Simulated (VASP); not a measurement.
# Ti4Si8B in VASP: single point with PBEsol

Aim: the single point of Ti4Si8B with PBEsol.

All numbers are computed with VASP 6.6.1; they aren't measurements. Logs are shortened: lines on timing, memory, paths and dates and some standing lists are left out, and cuts for length are marked.

## Step 1: The cell of the first run

The cell holds a slab with vacuum, 13 atoms: a = 3.517 Å, b = 3.556 Å, c = 30.383 Å, α = 90.00°, β = 90.00°, γ = 90.00°.

## Step 2: Single point, PBEsol

INCAR reads:

```
SYSTEM = Ti4Si8B
ALGO = Normal
DIPOL = 0.5 0.5 0.481
EDIFF = 1E-7
ENCUT = 520
GGA = PS
IDIPOL = 3
ISIF = 2
ISMEAR = 0
LASPH = .TRUE.
LCHARG = .TRUE.
LDIPOL = .TRUE.
LELF = .TRUE.
LREAL = .FALSE.
LVACPOTAV = .TRUE.
LVHAR = .TRUE.
LWAVE = .FALSE.
NBANDS = 54
NELM = 80
PREC = Accurate
SIGMA = 0.1
```

KPOINTS reads:

```
k-points
0
G
  8 8 1
  0 0 0
```

POSCAR reads:

```
Ti4Si8B
1.0
    3.5170496026      0.0000000000      0.0000000000
    0.0000000000      3.5556151827      0.0000000000
    0.0000000000      0.0000000000     30.3828910781
Si Ti B
8 4 1
Direct
    0.0000000000      0.2500000000      0.2797627118
    0.5000000000      0.7500000000      0.2800089121
    0.0000000000      0.7500000000      0.3633653497
    0.0000000000      0.2500000000      0.4160734519
    0.5005220733      0.2499748951      0.4991067662
    0.0000708992      0.7499933508      0.4997514194
    0.4970879914      0.7499526458      0.5837821996
    0.5188303644      0.2500014771      0.6339189801
    0.5000000000      0.2500000000      0.3446952115
    0.5000000000      0.7500000000      0.4347435901
    0.0002918116      0.2499824092      0.5642355852
    0.0175839833      0.7500874730      0.6602083194
    0.2654940127      1.2499889575      0.6916004761
```

Potentials or basis: VASP PAW PBE potentials, release 64 (Si, Ti_sv, B).

Run with:

```sh
$ cat potpaw_PBE.64/Si/POTCAR potpaw_PBE.64/Ti_sv/POTCAR potpaw_PBE.64/B/POTCAR > POTCAR
$ mpirun -np 1 vasp_std > vasp.out
```

OUTCAR:

```text
SYSTEM = Ti4Si8B
   EDIFF = 1E-7
   ENCUT = 520
   GGA = PS
   ISIF = 2
   ISMEAR = 0
   LASPH = .TRUE.
   LREAL = .FALSE.
   NELM = 80
   PREC = Accurate

 ion  position               nearest neighbor table
   1  0.000  0.250  0.280-   2 2.50   2 2.50   2 2.50   2 2.50   9 2.64   9 2.64   3 3.10   3 3.10

   2  0.500  0.750  0.280-   1 2.50   1 2.50   1 2.50   1 2.50   9 2.65   9 2.65   3 3.08   3 3.08

   3  0.000  0.750  0.363-   4 2.39   4 2.39   9 2.56   9 2.56   9 2.56   9 2.56  10 2.79  10 2.79
                             2 3.08   2 3.08   1 3.10   1 3.10
   4  0.000  0.250  0.416-   3 2.39   3 2.39  10 2.56  10 2.56  10 2.56  10 2.56   9 2.79   9 2.79
                             5 3.07   5 3.08   6 3.10   6 3.10
   5  0.501  0.250  0.499-   6 2.50   6 2.50   6 2.50   6 2.50  10 2.64  10 2.64  11 2.65  11 2.65
                             4 3.07   4 3.08   7 3.13   7 3.13
   6  0.000  0.750  0.500-   5 2.50   5 2.50   5 2.50   5 2.50  10 2.64  10 2.64  11 2.65  11 2.65
                             7 3.09   4 3.10   4 3.10   7 3.11
   7  0.497  0.750  0.584-   8 2.34   8 2.34  11 2.56  11 2.56  11 2.58  11 2.58  12 2.87  12 2.96
                             6 3.09   6 3.11   5 3.13   5 3.13
   8  0.519  0.250  0.634-  13 1.97   7 2.34   7 2.34  12 2.62  12 2.62  12 2.63  12 2.63  11 2.71
                            11 2.79
   9  0.500  0.250  0.345-   3 2.56   3 2.56   3 2.56   3 2.56   1 2.64   1 2.64   2 2.65   2 2.65
                             4 2.79   4 2.79
  10  0.500  0.750  0.435-   4 2.56   4 2.56   4 2.56   4 2.56   5 2.64   5 2.64   6 2.64   6 2.64
                             3 2.79   3 2.79
  11  0.000  0.250  0.564-   7 2.56   7 2.56   7 2.58   7 2.58   6 2.65   6 2.65   5 2.65   5 2.65
                             8 2.71   8 2.79
  12  0.018  0.750  0.660-  13 2.20  13 2.20   8 2.62   8 2.62   8 2.63   8 2.63   7 2.87   7 2.96

  13  0.265  0.250  0.692-   8 1.97  12 2.20  12 2.20

  LATTYP: Found a simple orthorhombic cell.
 ALAT       =     3.5170496026
 B/A-ratio  =     1.0109653216
 C/A-ratio  =     8.6387439789

  Lattice vectors:

 A1 = (   3.5170496026,   0.0000000000,   0.0000000000)
 A2 = (   0.0000000000,   3.5556151827,   0.0000000000)
 A3 = (   0.0000000000,   0.0000000000,  30.3828910781)

Analysis of symmetry for initial positions (statically):
=====================================================================
 Subroutine PRICEL returns:
 Original cell was already a primitive cell.
[... 161 lines left out ...]
   IALGO  =     38    algorithm
   IMIX   =      4    mixing-type and parameters
     AMIX     =   0.40;   BMIX     =  1.00
     AMIX_MAG =   1.60;   BMIX_MAG =  1.00
  volume/ion in A,a.u.               =      29.23       197.23
  Fermi-wavevector in a.u.,A,eV,Ry     =   0.985962  1.863198 13.226504  0.972121
  Thomas-Fermi vector in A             =   2.117307
   LORBIT       =      0    0 simple, 1 ext, 2 COOP (PROOUT), +10 PAW based schemes
   GGA     = PS    functional components
   LHFCALC =     F    Hartree Fock is set to
   AEXX    =    0.0000 exact exchange contribution
   IVDW    =     0    specifies the selected vdW correction
   LEPSILON=     F    determine dielectric tensor
   LRPA    =     F    only Hartree local field effects (RPA)
 non-spin polarized calculation
 Gauss-broadening in eV      SIGMA  =   0.10
  energy-cutoff  :      520.00
  volume of cell :      379.95
 maximum number of plane-waves:     10309
 NGX is ok and might be reduce to    28
   NGX = 13   NGY = 13   NGZ =113

 dipolmoment           0.000000      0.000000     -0.152453 electrons x Angstroem

 number of electron      83.0000009 magnetization

 dipolmoment           0.000000      0.000000      0.022680 electrons x Angstroem

 Free energy of the ion-electron system (eV)
  ---------------------------------------------------
  ext. energy  EPLUGINS =         0.00000000
  ---------------------------------------------------
  free energy    TOTEN  =       -89.12036939 eV

  energy without entropy =      -89.09642250  energy(sigma->0) =      -89.10839595

 E-fermi :   1.9108     XC(G=0):  -6.0783

 val. band max:        1.8961347891   @ k =   0.0000   0.1250   0.0000
 cond. band min:       1.9197999281   @ k =   0.1250  -0.2500   0.0000
 fundamental gap:      0.0236651390
 Fermi energy:         1.9108158627

 k-point     1 :       0.0000    0.0000    0.0000
  band No.  band energies     occupation
      1     -54.8594      2.00000
      2     -54.5741      2.00000
      3     -54.5362      2.00000
      4     -54.4434      2.00000
      5     -31.3472      2.00000
      6     -31.1869      2.00000
[... 1333 lines left out ...]
     52       3.9957      0.00000
     53       4.1702      0.00000

 [... further k-points ...]

 [bands above 53 left out]

------------------------ aborting loop because EDIFF is reached ----------------------------------------

  FORCE on cell =-STRESS in cart. coord.  units (eV):
  Direction    XX          YY          ZZ          XY          YZ          ZX
  --------------------------------------------------------------------------------------
  -------------------------------------------------------------------------------------
  Total       -3.0502142     -2.3769931      1.6217759      0.0018737     -0.0008404     -0.0332518
  in kB      -12.8622983    -10.0234254      6.8387870      0.0079010     -0.0035438     -0.1402181
  external PRESSURE =      -5.3489789 kB  Pullay stress =       0.0000000 kB

 VOLUME and BASIS-vectors are now :
 -----------------------------------------------------------------------------
  energy-cutoff  :      520.00
  volume of cell :      379.95
      direct lattice vectors                 reciprocal lattice vectors
     3.517049603  0.000000000  0.000000000     0.284329228  0.000000000  0.000000000
     0.000000000  3.555615183  0.000000000     0.000000000  0.281245283  0.000000000
     0.000000000  0.000000000 30.382891078     0.000000000  0.000000000  0.032913260

 POSITION                                       TOTAL-FORCE (eV/Angst)
 -----------------------------------------------------------------------------------
      0.00000      0.88890      8.50000         0.000069      0.000007     -0.435210
      1.75852      2.66671      8.50748        -0.000031     -0.000014     -0.208786
      0.00000      2.66671     11.04009         0.000938      0.000012     -0.520417
      0.00000      0.88890     12.64151         0.001341     -0.000019     -0.033318
      1.76036      0.88881     15.16431        -0.000321      0.000545     -0.004203
      0.00025      2.66669     15.18389        -0.000410     -0.000331     -0.003266
      1.74828      2.66654     17.73699         0.002631      0.002492     -0.003390
      1.82475      0.88891     19.26029         0.007518      0.000534     -0.010883
      1.75852      0.88890     10.47284        -0.002500     -0.000005      0.953295
      1.75852      2.66671     13.20877         0.003026     -0.000273      0.238558
      0.00103      0.88884     17.14311        -0.000085     -0.000799      0.004307
      0.06184      2.66702     20.05904        -0.001727     -0.004245      0.001480
      0.93376      0.88886     21.01282        -0.010449      0.002095      0.021834
 -----------------------------------------------------------------------------------
    total drift:                               -0.000033     -0.000011      0.000892

  FREE ENERGIE OF THE ION-ELECTRON SYSTEM (eV)
  ---------------------------------------------------
  free  energy   TOTEN  =       -89.1203693947 eV

  energy  without entropy=      -89.0964225024  energy(sigma->0) =      -89.10839595

 vacuum level on the upper side and lower side of the slab         7.440         7.112
```

OSZICAR:

```text
N       E                     dE             d eps       ncg     rms          rms(c)
DAV:   1     0.823760845446E+03    0.82376E+03   -0.38931E+04  4152   0.141E+03
DAV:   2     0.529438327557E+01   -0.81847E+03   -0.79211E+03  4070   0.414E+02
DAV:   3    -0.832474476322E+02   -0.88542E+02   -0.86766E+02  5656   0.126E+02
[... 32 lines left out ...]
DAV:  36    -0.891203683363E+02   -0.54299E-06   -0.19489E-08  2412   0.615E-04    0.349E-04
DAV:  37    -0.891203689373E+02   -0.60092E-06   -0.20892E-08  2478   0.393E-04    0.400E-04
DAV:  38    -0.891203691907E+02   -0.25345E-06   -0.73327E-09  2322   0.366E-04    0.186E-04
DAV:  39    -0.891203693896E+02   -0.19894E-06   -0.84650E-09  2358   0.261E-04    0.175E-04
DAV:  40    -0.891203693947E+02   -0.50959E-08   -0.16514E-09  2262   0.198E-04
   1 F= -.89120369E+02 E0= -.89108396E+02  d E =-.239469E-01
```

Run time: 19 min. Hardware: 1 thread of AMD EPYC 9R45 (Zen 5), shared host; peak memory 0.76 GiB.

Results:

* Free energy: -89.1204 eV
* Largest force: 0.953 eV/Å
* Band gap on the k mesh: zero (an odd number of electrons rules out a gap without spin polarisation)

Forces on the atoms (eV/Å):
```
Si   0.000  0.000 -0.435
Si   0.000  0.000 -0.209
Si   0.001  0.000 -0.520
Si   0.001  0.000 -0.033
Si   0.000  0.001 -0.004
Si   0.000  0.000 -0.003
Si   0.003  0.002 -0.003
Si   0.008  0.001 -0.011
Ti  -0.003  0.000  0.953
Ti   0.003  0.000  0.239
Ti   0.000 -0.001  0.004
Ti  -0.002 -0.004  0.001
B   -0.010  0.002  0.022
```

Caveat: the PAW data sets were made with another functional, which shifts forces and pressure a little.
